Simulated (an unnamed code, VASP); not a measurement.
# H4NF in two plane-wave programs, part 2 of 2

Aim: how closely do two programs agree when they are given the same cell, functional and k mesh? The cell is taken from a series of runs on this material, whose earlier steps may have relaxed, scaled, displaced or heated it; both programs get it as it stands.

VASP 6.6.1 and the unnamed code.

So far: The structure; VASP: relaxation of cell and atoms, PBE with D3(BJ).

## 3. The unnamed code: relaxation of cell and atoms, PBE with D3(BJ)

Level of this step: the unnamed code beside VASP: Kohn-Sham DFT, plane waves, PBE with D3(BJ) (unnamed code).

The unnamed code runs on its default PAW (the set named soft_2) files.

The same cell, functional, mesh and smearing now go to the unnamed code, which takes its cutoff from its data sets.

The input, input.yaml:

```yaml
crystal:
  lattice:
    - [4.436, 0.0, 0.0]
    - [-2.218, 3.8416886912, 0.0]
    - [0.0, 0.0, 7.158]
  atoms:
    - { symbol: H, position: [0.3333333333, 0.6666666667, 0.2308] }
    - { symbol: H, position: [0.6666666667, 0.3333333333, 0.7308] }
    - { symbol: H, position: [0.4583, 0.5417, 0.4214] }
    - { symbol: H, position: [0.9166, 0.4583, 0.9214] }
    - { symbol: H, position: [0.4583, 0.9166, 0.4214] }
    - { symbol: H, position: [0.5417, 0.4583, 0.9214] }
    - { symbol: H, position: [0.0834, 0.5417, 0.4214] }
    - { symbol: H, position: [0.5417, 0.0834, 0.9214] }
    - { symbol: "N", position: [0.3333333333, 0.6666666667, 0.3735] }
    - { symbol: "N", position: [0.6666666667, 0.3333333333, 0.8735] }
    - { symbol: F, position: [0.3333333333, 0.6666666667, 0.0] }
    - { symbol: F, position: [0.6666666667, 0.3333333333, 0.5] }
kpoints:
  mp_grid: { grid: [6, 6, 4] }
hamiltonian:
  xc: pbe
  dispersion: d3bj
scf:
  occupations: { method: gaussian, width: 0.02 }
output:
  forces: true
  stress: true
  eigenvalues: true
relax:
  adjacent_minimum: "off"
  f_tol: 0.005
  max_steps: 60
  cell: { stress_tol: 0.03 }
```

Started as:

```console
> dft run input.yaml --threads 8 --pin off --max-ram 16384MiB --backend cpu --events-out ev --progress --plain --runs-dir out
```

Numbers of over 12 decimals in the logs are rounded to 6 here.

Output:

```text
Engine: dft, aarch64-unknown-linux-gnu
Pseudopotentials: kind: paw
Pseudopotential: H, paw, valence charge 1, recommended cutoff 420 eV (normal), H.paw
Pseudopotential: N, paw, valence charge 5, recommended cutoff 420 eV (normal), N.paw
Pseudopotential: F, paw, valence charge 7, recommended cutoff 420 eV (normal), F.paw
Functional definition: PBE
  parameter kappa = 0.804
  parameter beta = 0.066725
  exchange = pbe_x(kappa = kappa, mu = beta*pi^2/3)
  correlation = pbe_c(beta = beta)
Crystal: 12 atoms, lattice volume = 121.985 Å³
Basis set: ecut = 420 eV, 2357 PW (Γ), exchange–correlation on 60×60×96 points (8 copies of the dense FFT grid, shifted against one another)
Bands: 28, of which v1, the nominal top of the filled ones, is band 16 counted from 1 (15 counted from 0)
Symmetry: 12 space group operations
Space group: P63mc (ITA 186), of the structure as read, at distance tolerance 5.0e-5 Å
k-points: 21 of 144 (time reversal used)
Non-local potential: H, projectors of the file, l = 0: 2, l = 1: 1
Non-local potential: N, projectors of the file, l = 0: 2, l = 1: 2, l = 2: 1
Non-local potential: F, projectors of the file, l = 0: 2, l = 1: 2, l = 2: 1
PAW form: soft (Blöchl's): semilocal exchange-correlation on the pseudo side does not see the compensation charge
PAW one-centre angular grid: H, 110 points (default); XC on 64 Gauss nodes
PAW one-centre angular grid: N, 110 points (default); XC on 64 Gauss nodes
PAW one-centre angular grid: F, 110 points (default); XC on 64 Gauss nodes
Initial density: superposition of atomic densities (neutral atoms: chi_scale 0, normalization atom), corrected by the library's trained network
Initial wavefunctions: pseudopotential atomic-orbital guess
Functional: x = pbe(κ = 0.804, μ = 0.219515), c = pbe(β = 0.066725)
SCF iter   1: F=—  HF=-2517.536774 eV  |F-HF|=—  |Δ(HF+E_count)|=         —  Δρ=9.29e-4  dr2=5.67e-4  ethr=1.77e-3  ⟨swp⟩=6.9  Hψ=3082  notcnv=0  defer=8
preconditioner: auto → Resta (q_TF=auto, 2.183 Å⁻¹)  ε∞=2.1  [insulator: Δε(μ)=5.942 eV  Ē_g=18.243 eV  σ=0.020 eV  W_gap=1.00  n_scr=22 (ndim 8)  ℏωp=19.0 eV  f_vac=0.362  D(μ)=0.00/eV (n_scr^D=0)  ε∞_Penn≈2.1]
SCF iter   2: F=—  HF=-2517.531770 eV  |F-HF|=—  |Δ(HF+E_count)|=   5.00e-3  Δρ=3.60e-4  dr2=1.19e-4  ethr=1.77e-6  ⟨swp⟩=2.2  Hψ=1230  notcnv=0  defer=126
SCF iter   3: F=—  HF=-2517.530691 eV  |F-HF|=—  |Δ(HF+E_count)|=   1.08e-3  Δρ=2.22e-4  dr2=2.91e-5  ethr=3.71e-7  ⟨swp⟩=2.0  Hψ=814  notcnv=0  defer=126
SCF iter   4: F=—  HF=-2517.530796 eV  |F-HF|=—  |Δ(HF+E_count)|=   1.05e-4  Δρ=1.43e-4  dr2=1.47e-5  ethr=9.10e-8  ⟨swp⟩=2.0  Hψ=905  notcnv=0  defer=126
SCF iter   5: F=—  HF=-2517.530793 eV  |F-HF|=—  |Δ(HF+E_count)|=   2.81e-6  Δρ=2.34e-5  dr2=4.25e-7  ethr=4.58e-8  ⟨swp⟩=2.4  Hψ=816  notcnv=0  defer=126
SCF iter   6: F=-2517.530793 eV  HF=-2517.530793 eV  |F-HF|=5.21e-9  |Δ(HF+E_count)|=   2.11e-7  Δρ=3.61e-6  dr2=1.02e-8  ethr=3.13e-10  ⟨swp⟩=9.7  Hψ=2992  notcnv=0
SCF 1 converged in 6 iterations: F = -2517.530793 eV  dr2 = 1.02e-8
  greatest PAW one-centre occupation: 0.928 electrons in one spin orbital (limit 2), on the F atom at site 11 (counted from 0), in its partial waves of l = 0
relax step   1: F+E_penalty+E_count = -2517.53079324 eV  Δ(F+E_penalty+E_count) = +0.000e0 eV  max|allowed force component| = 1.171e0 eV/Å  Δτ_max = 0.0000 Å  P = +3.899 GPa  Ω = 121.985 Å³  (6 SCF iters, dr2 threshold 1.00e-7 eV, accepted)
[...]
relax step   5: F+E_penalty+E_count = -2517.67301031 eV  Δ(F+E_penalty+E_count) = -1.034e-5 eV  max|allowed force component| = 1.488e-2 eV/Å  Δτ_max = 0.0019 Å  P = -0.015 GPa  Ω = 122.093 Å³  energy of the carried Pulay correction = -3.823e-4 eV  (5 SCF iters, dr2 threshold 2.64e-8 eV, accepted)
[...]
relax step   6: F+E_penalty+E_count = -2517.67306140 eV  Δ(F+E_penalty+E_count) = -5.109e-5 eV  max|allowed force component| = 1.029e-3 eV/Å  Δτ_max = 0.0014 Å  P = +0.003 GPa  Ω = 122.083 Å³  energy of the carried Pulay correction = -3.499e-4 eV  (4 SCF iters, dr2 threshold 1.38e-8 eV, accepted)
[...]
relax step   7: F+E_penalty+E_count = -2517.67313773 eV  Δ(F+E_penalty+E_count) = -7.633e-5 eV  max|allowed force component| = 7.709e-4 eV/Å  Δτ_max = 0.0000 Å  P = -0.011 GPa  Ω = 122.083 Å³  stress off target by 1.53e-2 GPa  SCF on the basis re-selected at this cell (its energy is not comparable with the rows above)  (6 SCF iters)
basis re-selected at this cell: Δ(F+E_penalty+E_count) = -7.633e-5 eV, ΔP = -0.014 GPa vs the last step (what re-selecting the basis moved, of the pressure what is left beyond the Pulay correction that the steps carried, after the strain that the cell walked since its last selection, with what the two solves' SCF thresholds leave and, on support functions, any second-order correction that the steps lacked; it is no m [...]
SCF converged after 6 iterations
Free energy (F): -2517.673138 eV
Harris-Foulkes:  -2517.673138 eV  (|F-HF|=2.88e-10)
Internal energy: -2517.673138 eV  (E = F + TS)
E sigma→0 (E₀):  -2517.673138 eV
Fermi energy:    -0.302485 eV
--- Per-component energies (eV) ---
  E_band       = -306.507360
  E_kinetic    = 788.103115
  E_local      = -2692.681009  (includes V_loc(G=0)·N_el)
  E_nonlocal   = 251.507679
  E_hartree    = 986.491615
  E_xc         = -351.018982
  E_vxc        = -449.094523  (∫ρ·V_xc dr)
  E_paw        = -661.405771  (= ΣΔE_a)
  E_vpaw       = -177.320681  (= ΣTr[D̂ρ^β])
  E_aug_tail   = -0.005153  (compensation charges beyond the density's cutoff)
  E_ewald      = -838.254594
  E_disp       = -0.410039  (pairwise vdW)
  E_smearing   = -0.000000  (= −TS)
  E_closure    = 0.000000  (closes the sum)
  Σ components = -2517.673138   (vs F -2517.673138, Δ=0.00e0)
--- Forces (eV/Å), atoms counted from 1 ---
  atom   1  H      0.00000000    -0.00000000     0.00075932
  atom   2  H      0.00000000     0.00000000     0.00075932
  atom   3  H     -0.00057610     0.00033261    -0.00046376
  atom   4  H     -0.00057610    -0.00033261    -0.00046376
  atom   5  H     -0.00000000    -0.00066522    -0.00046376
  atom   6  H      0.00057610    -0.00033261    -0.00046376
  atom   7  H      0.00057610     0.00033261    -0.00046376
  atom   8  H     -0.00000000     0.00066522    -0.00046376
  atom   9  N      0.00000000    -0.00000000     0.00076642
  atom  10  N     -0.00000000     0.00000000     0.00076642
  atom  11  F      0.00000000    -0.00000000    -0.00016146
  atom  12  F     -0.00000000     0.00000000    -0.00016146
  max |Σ_I F_I| component: 5.40e-5 eV/Å
--- Stress (GPa, compression-positive) ---
       -0.015305       0.000000      -0.000000
        0.000000      -0.015305      -0.000000
       -0.000000      -0.000000      -0.003126
  P = ⅓ Tr σ = -0.0112 GPa (-0.112 kbar)
--- Band table (eV; the first three rows and the last of 21) ---
  k-point 0: bands = [... 12 lower, -3.7476, -3.7284, -3.5536, -3.5536, 2.6950, 5.3891, 6.0607, 9.1830, ... 8 higher]
  k-point 1: bands = [... 12 lower, -3.7191, -3.7191, -3.5821, -3.5821, 2.9722, 4.6281, 6.8933, 8.9514, ... 8 higher]
  k-point 2: bands = [... 12 lower, -3.6502, -3.6502, -3.6502, -3.6502, 3.6915, 3.6915, 8.0613, 8.0613, ... 8 higher]
  k-point 20: bands = [... 12 lower, -3.4656, -3.4656, -3.4059, -3.4059, 5.7128, 5.7128, 6.7773, 6.7773, ... 8 higher]
--- Relaxed structure (6 steps of the walk, 6 accepted, 1 SCFs on fresh bases) ---
  F+E_penalty+E_count = -2517.67313773 eV   max|allowed force component| = 7.709e-4 eV/Å   (the final SCF, on the basis selected at the relaxed cell)
  cell:  # Å, volume = 122.0834 Å³
    - [4.432353, 0.0, 0]
    - [-2.216176, 3.838530, 0]
    - [0, 0, 7.175585]
  atoms:
    - { symbol: H, position: [0.333333, 0.666667, 0.227861] }
    - { symbol: H, position: [0.666667, 0.333333, 0.727861] }
    - { symbol: H, position: [0.462488, 0.537512, 0.422969] }
    - { symbol: H, position: [0.924976, 0.462488, 0.922969] }
    - { symbol: H, position: [0.462488, 0.924976, 0.422969] }
    - { symbol: H, position: [0.537512, 0.462488, 0.922969] }
    - { symbol: H, position: [0.075024, 0.537512, 0.422969] }
    - { symbol: H, position: [0.537512, 0.075024, 0.922969] }
    - { symbol: N, position: [0.333333, 0.666667, 0.374367] }
    - { symbol: N, position: [0.666667, 0.333333, 0.874367] }
    - { symbol: F, position: [0.333333, 0.666667, -0.00263424] }
    - { symbol: F, position: [0.666667, 0.333333, 0.497366] }
```

Wall time 5.4 s (8 threads of Arm Neoverse V2, shared host); peak memory 0.49 GiB.

Reading the cycles: dr2 is the Hartree energy of the density residual (eV), the measure of convergence; HF is the Harris–Foulkes estimate of the energy, which meets the free energy F at convergence.

## 4. Side by side

Known differences besides the potentials themselves: the cutoff is 420 eV in the unnamed code and 600 eV in VASP; the unnamed code adds a Pulay correction to the stress that steers its cell, VASP none. Total energies have different zeros and are not compared.

The two programs side by side:

```csv
quantity,unnamed code,VASP,difference
volume (Å³),122.08,121.15,+0.77 %
"edge a after relaxation, in the typed setting (Å)",4.432,4.420,+0.29 %
"edge c after relaxation, in the typed setting (Å)",7.176,7.162,+0.19 %
```

## 5. The unnamed code: relaxation of cell and atoms, PBE with D4

The relaxed volume is the usual yardstick between codes: in a stiff, nearly cubic crystal its relative difference is about their pressure difference at one cell divided by the bulk modulus.

The cell is taken from a series of runs on this material, whose earlier steps may have relaxed, scaled, displaced or heated it; both programs get it as it stands.

Changes to input.yaml since step 3:

```diff
@@ -22,3 +22,3 @@
   xc: pbe
-  dispersion: d3bj
+  dispersion: d4
 scf:
```

Output:

```text
[...]
Crystal: 12 atoms, lattice volume = 121.985 Å³
Basis set: ecut = 420 eV, 2357 PW (Γ), exchange–correlation on 60×60×96 points (8 copies of the dense FFT grid, shifted against one another)
Bands: 28, of which v1, the nominal top of the filled ones, is band 16 counted from 1 (15 counted from 0)
Symmetry: 12 space group operations
[...]
- { symbol: H, position: [0.462310, 0.924620, 0.422899] }
    - { symbol: H, position: [0.537690, 0.462310, 0.922899] }
    - { symbol: H, position: [0.075380, 0.537690, 0.422899] }
    - { symbol: H, position: [0.537690, 0.075380, 0.922899] }
    - { symbol: N, position: [0.333333, 0.666667, 0.374365] }
    - { symbol: N, position: [0.666667, 0.333333, 0.874365] }
    - { symbol: F, position: [0.333333, 0.666667, -0.0026263] }
    - { symbol: F, position: [0.666667, 0.333333, 0.497374] }
[key lines of the parts left out:]
SCF converged after 5 iterations
Free energy (F): -2517.594576 eV
Fermi energy:    -0.313663 eV
P = ⅓ Tr σ = 0.0012 GPa (0.012 kbar)
```

Wall time 6.5 s (8 threads of Arm Neoverse V2, shared host); peak memory 0.49 GiB.

## 6. VASP: relaxation of cell and atoms, PBE with D4

The same cell, functional, mesh and smearing now go to VASP, with its own data sets.

The input, INCAR:

```
SYSTEM = H4NF
PREC = Accurate
ENCUT = 600
EDIFF = 1E-07
NELM = 120
ISMEAR = 0
SIGMA = 0.02
LREAL = .FALSE.
ALGO = Normal
GGA = PE
IVDW = 13
NBANDS = 28
LORBIT = 11
LWAVE = .FALSE.
LCHARG = .FALSE.
ISIF = 3
IBRION = 2
NSW = 80
EDIFFG = -0.005
LASPH = .TRUE.
GGA_COMPAT = .FALSE.
NELMIN = 4
EFERMI = MIDGAP
KPAR = 2
```

The input, POSCAR:

```
H4NF
1.0
    4.4360000000      0.0000000000      0.0000000000
   -2.2180000000      3.8416890000      0.0000000000
    0.0000000000      0.0000000000      7.1580000000
H N F
8 2 2
Direct
    0.3333333334      0.6666666668      0.2307999441
    0.6666666668      0.3333333334      0.7307999441
    0.4582999761      0.5417000241      0.4213999721
    0.9165999522      0.4582999761      0.9213999721
    0.4582999761      0.9165999522      0.4213999721
    0.5417000241      0.4582999761      0.9213999721
    0.0834000480      0.5417000241      0.4213999721
    0.5417000241      0.0834000480      0.9213999721
    0.3333333334      0.6666666668      0.3735000000
    0.6666666668      0.3333333334      0.8735000000
    0.3333333334      0.6666666668      0.0000000000
    0.6666666668      0.3333333334      0.5000000000
```

The input, KPOINTS:

```
Automatic mesh
0
Gamma
6 6 4
0 0 0
```

Potentials, in the order of the species: H, N and F (PBE family, release 64).

Started as:

```console
> mpirun -np 2 vasp_std
```

Output:

```text
[... set-up lines as in an earlier step ...]
 entering main loop
       N       E                     dE             d eps       ncg     rms          rms(c)
[... 16 cycles as in an earlier step ...]
   1 F= -.58834085E+02 E0= -.58834085E+02  d E =-.588341E+02
[... from here on, the cycles between the ionic steps are left out ...]
   2 F= -.58798978E+02 E0= -.58798978E+02  d E =0.351069E-01
   3 F= -.58962768E+02 E0= -.58962768E+02  d E =-.128682E+00
   9 F= -.58968656E+02 E0= -.58968656E+02  d E =-.395416E-02
  10 F= -.58968836E+02 E0= -.58968836E+02  d E =-.413346E-02
  11 F= -.58968835E+02 E0= -.58968835E+02  d E =-.413312E-02
  12 F= -.58968853E+02 E0= -.58968853E+02  d E =-.177513E-04
  13 F= -.58968860E+02 E0= -.58968860E+02  d E =-.244496E-04
  14 F= -.58968870E+02 E0= -.58968870E+02  d E =-.100608E-04
  15 F= -.58968880E+02 E0= -.58968880E+02  d E =-.206715E-04
  16 F= -.58968890E+02 E0= -.58968890E+02  d E =-.919966E-05
  17 F= -.58968892E+02 E0= -.58968892E+02  d E =-.116061E-04
  18 F= -.58968902E+02 E0= -.58968902E+02  d E =-.944298E-05
  19 F= -.58968903E+02 E0= -.58968903E+02  d E =-.106822E-04
  20 F= -.58968904E+02 E0= -.58968904E+02  d E =-.119886E-04
  21 F= -.58968911E+02 E0= -.58968911E+02  d E =-.723520E-05
 trial-energy change:   -0.000007  1 .order   -0.000007   -0.000010   -0.000004
 step:   0.9190(harm=  0.9190)  dis= 0.00055  next Energy=   -58.968913 (dE=-0.908E-05)
 reached required accuracy - stopping structural energy minimisation
```

Hardware: 2 MPI ranks of Intel Xeon Platinum 8375C at 2.90GHz (Ice Lake), shared host.

OUTCAR, selected parts (step 6):

```text
  Edisp (eV):   -0.33295

  Total      -0.00976    -0.00976    -0.01975     0.00000     0.00000    -0.00000
  in kB      -0.12875    -0.12875    -0.26044     0.00000     0.00000    -0.00000
  external pressure =       -0.17 kB  Pullay stress =        0.00 kB

 POSITION                                       TOTAL-FORCE (eV/Angst)
 -----------------------------------------------------------------------------------
      0.00000      2.55408      1.63294        -0.000000      0.000000      0.003538
      2.21190      1.27704      5.21748        -0.000000      0.000000      0.003538
      0.85777      2.05885      3.03225         0.001027     -0.000593     -0.001334
      3.06968      1.77228      6.61680         0.001027      0.000593     -0.001334
      0.00000      3.54456      3.03225        -0.000000      0.001186     -0.001334
      1.35413      1.77228      6.61680        -0.001027      0.000593     -0.001334
     -0.85777      2.05885      3.03225        -0.001027     -0.000593     -0.001334
      2.21190      0.28657      6.61680         0.000000     -0.001186     -0.001334
      0.00000      2.55408      2.68336        -0.000000      0.000000      0.001490
      2.21190      1.27704      6.26791        -0.000000      0.000000      0.001490
      0.00000      2.55408      7.15150        -0.000000      0.000000     -0.001027
      2.21190      1.27704      3.56695        -0.000000      0.000000     -0.001027
 -----------------------------------------------------------------------------------
    total drift:                                0.000000     -0.000001     -0.000982

  FREE ENERGIE OF THE ION-ELECTRON SYSTEM (eV)
  ---------------------------------------------------
  free  energy   TOTEN  =       -58.9689112892 eV

  energy  without entropy=      -58.9689112892  energy(sigma->0) =      -58.96891129

[... 2 parts as in an earlier step ...]

[... 2 further parts left out ...]
[key lines of the parts left out:]
E-fermi :  -1.2048
```

## 7. Side by side

Both answers:

```csv
quantity,unnamed code,VASP,difference
volume (Å³),122.39,121.50,+0.73 %
"edge a after relaxation, in the typed setting (Å)",4.436,4.424,+0.28 %
"edge c after relaxation, in the typed setting (Å)",7.182,7.169,+0.18 %
```

## 8. Results

```yaml
difference_in_volume_relaxation_of_cell_and_atoms_pbe_with_d3_bj: 0.77 %
difference_in_volume_relaxation_of_cell_and_atoms_pbe_with_d4: 0.73 %
```

What this shows: The difference in volume is 0.77 % (relaxation of cell and atoms, PBE with D3(BJ)), within the 1.2 % picked in this series as the mark of a large difference, as far as the stopping tolerances let one tell. 1 further pair of this series is not shown here. Such differences can come from data sets, numerical settings and the points named under the comparisons, not from the functional's error against experiment.

[Lines on the potential files, build, host, timing and source positions are cut from VASP's logs without a mark.]

[Logs are printed without paths, hosts, clocks, repeated set-up lines and the standing remarks that a program may print on its own settings, such as how far it seeks lower states.]

[Hosts, paths, dates, database ids (printed as entryN), source tags and the programs' standing remarks are cut or masked in the printed files.]

[VASP runs that did not converge can be left out without a line of their own.]
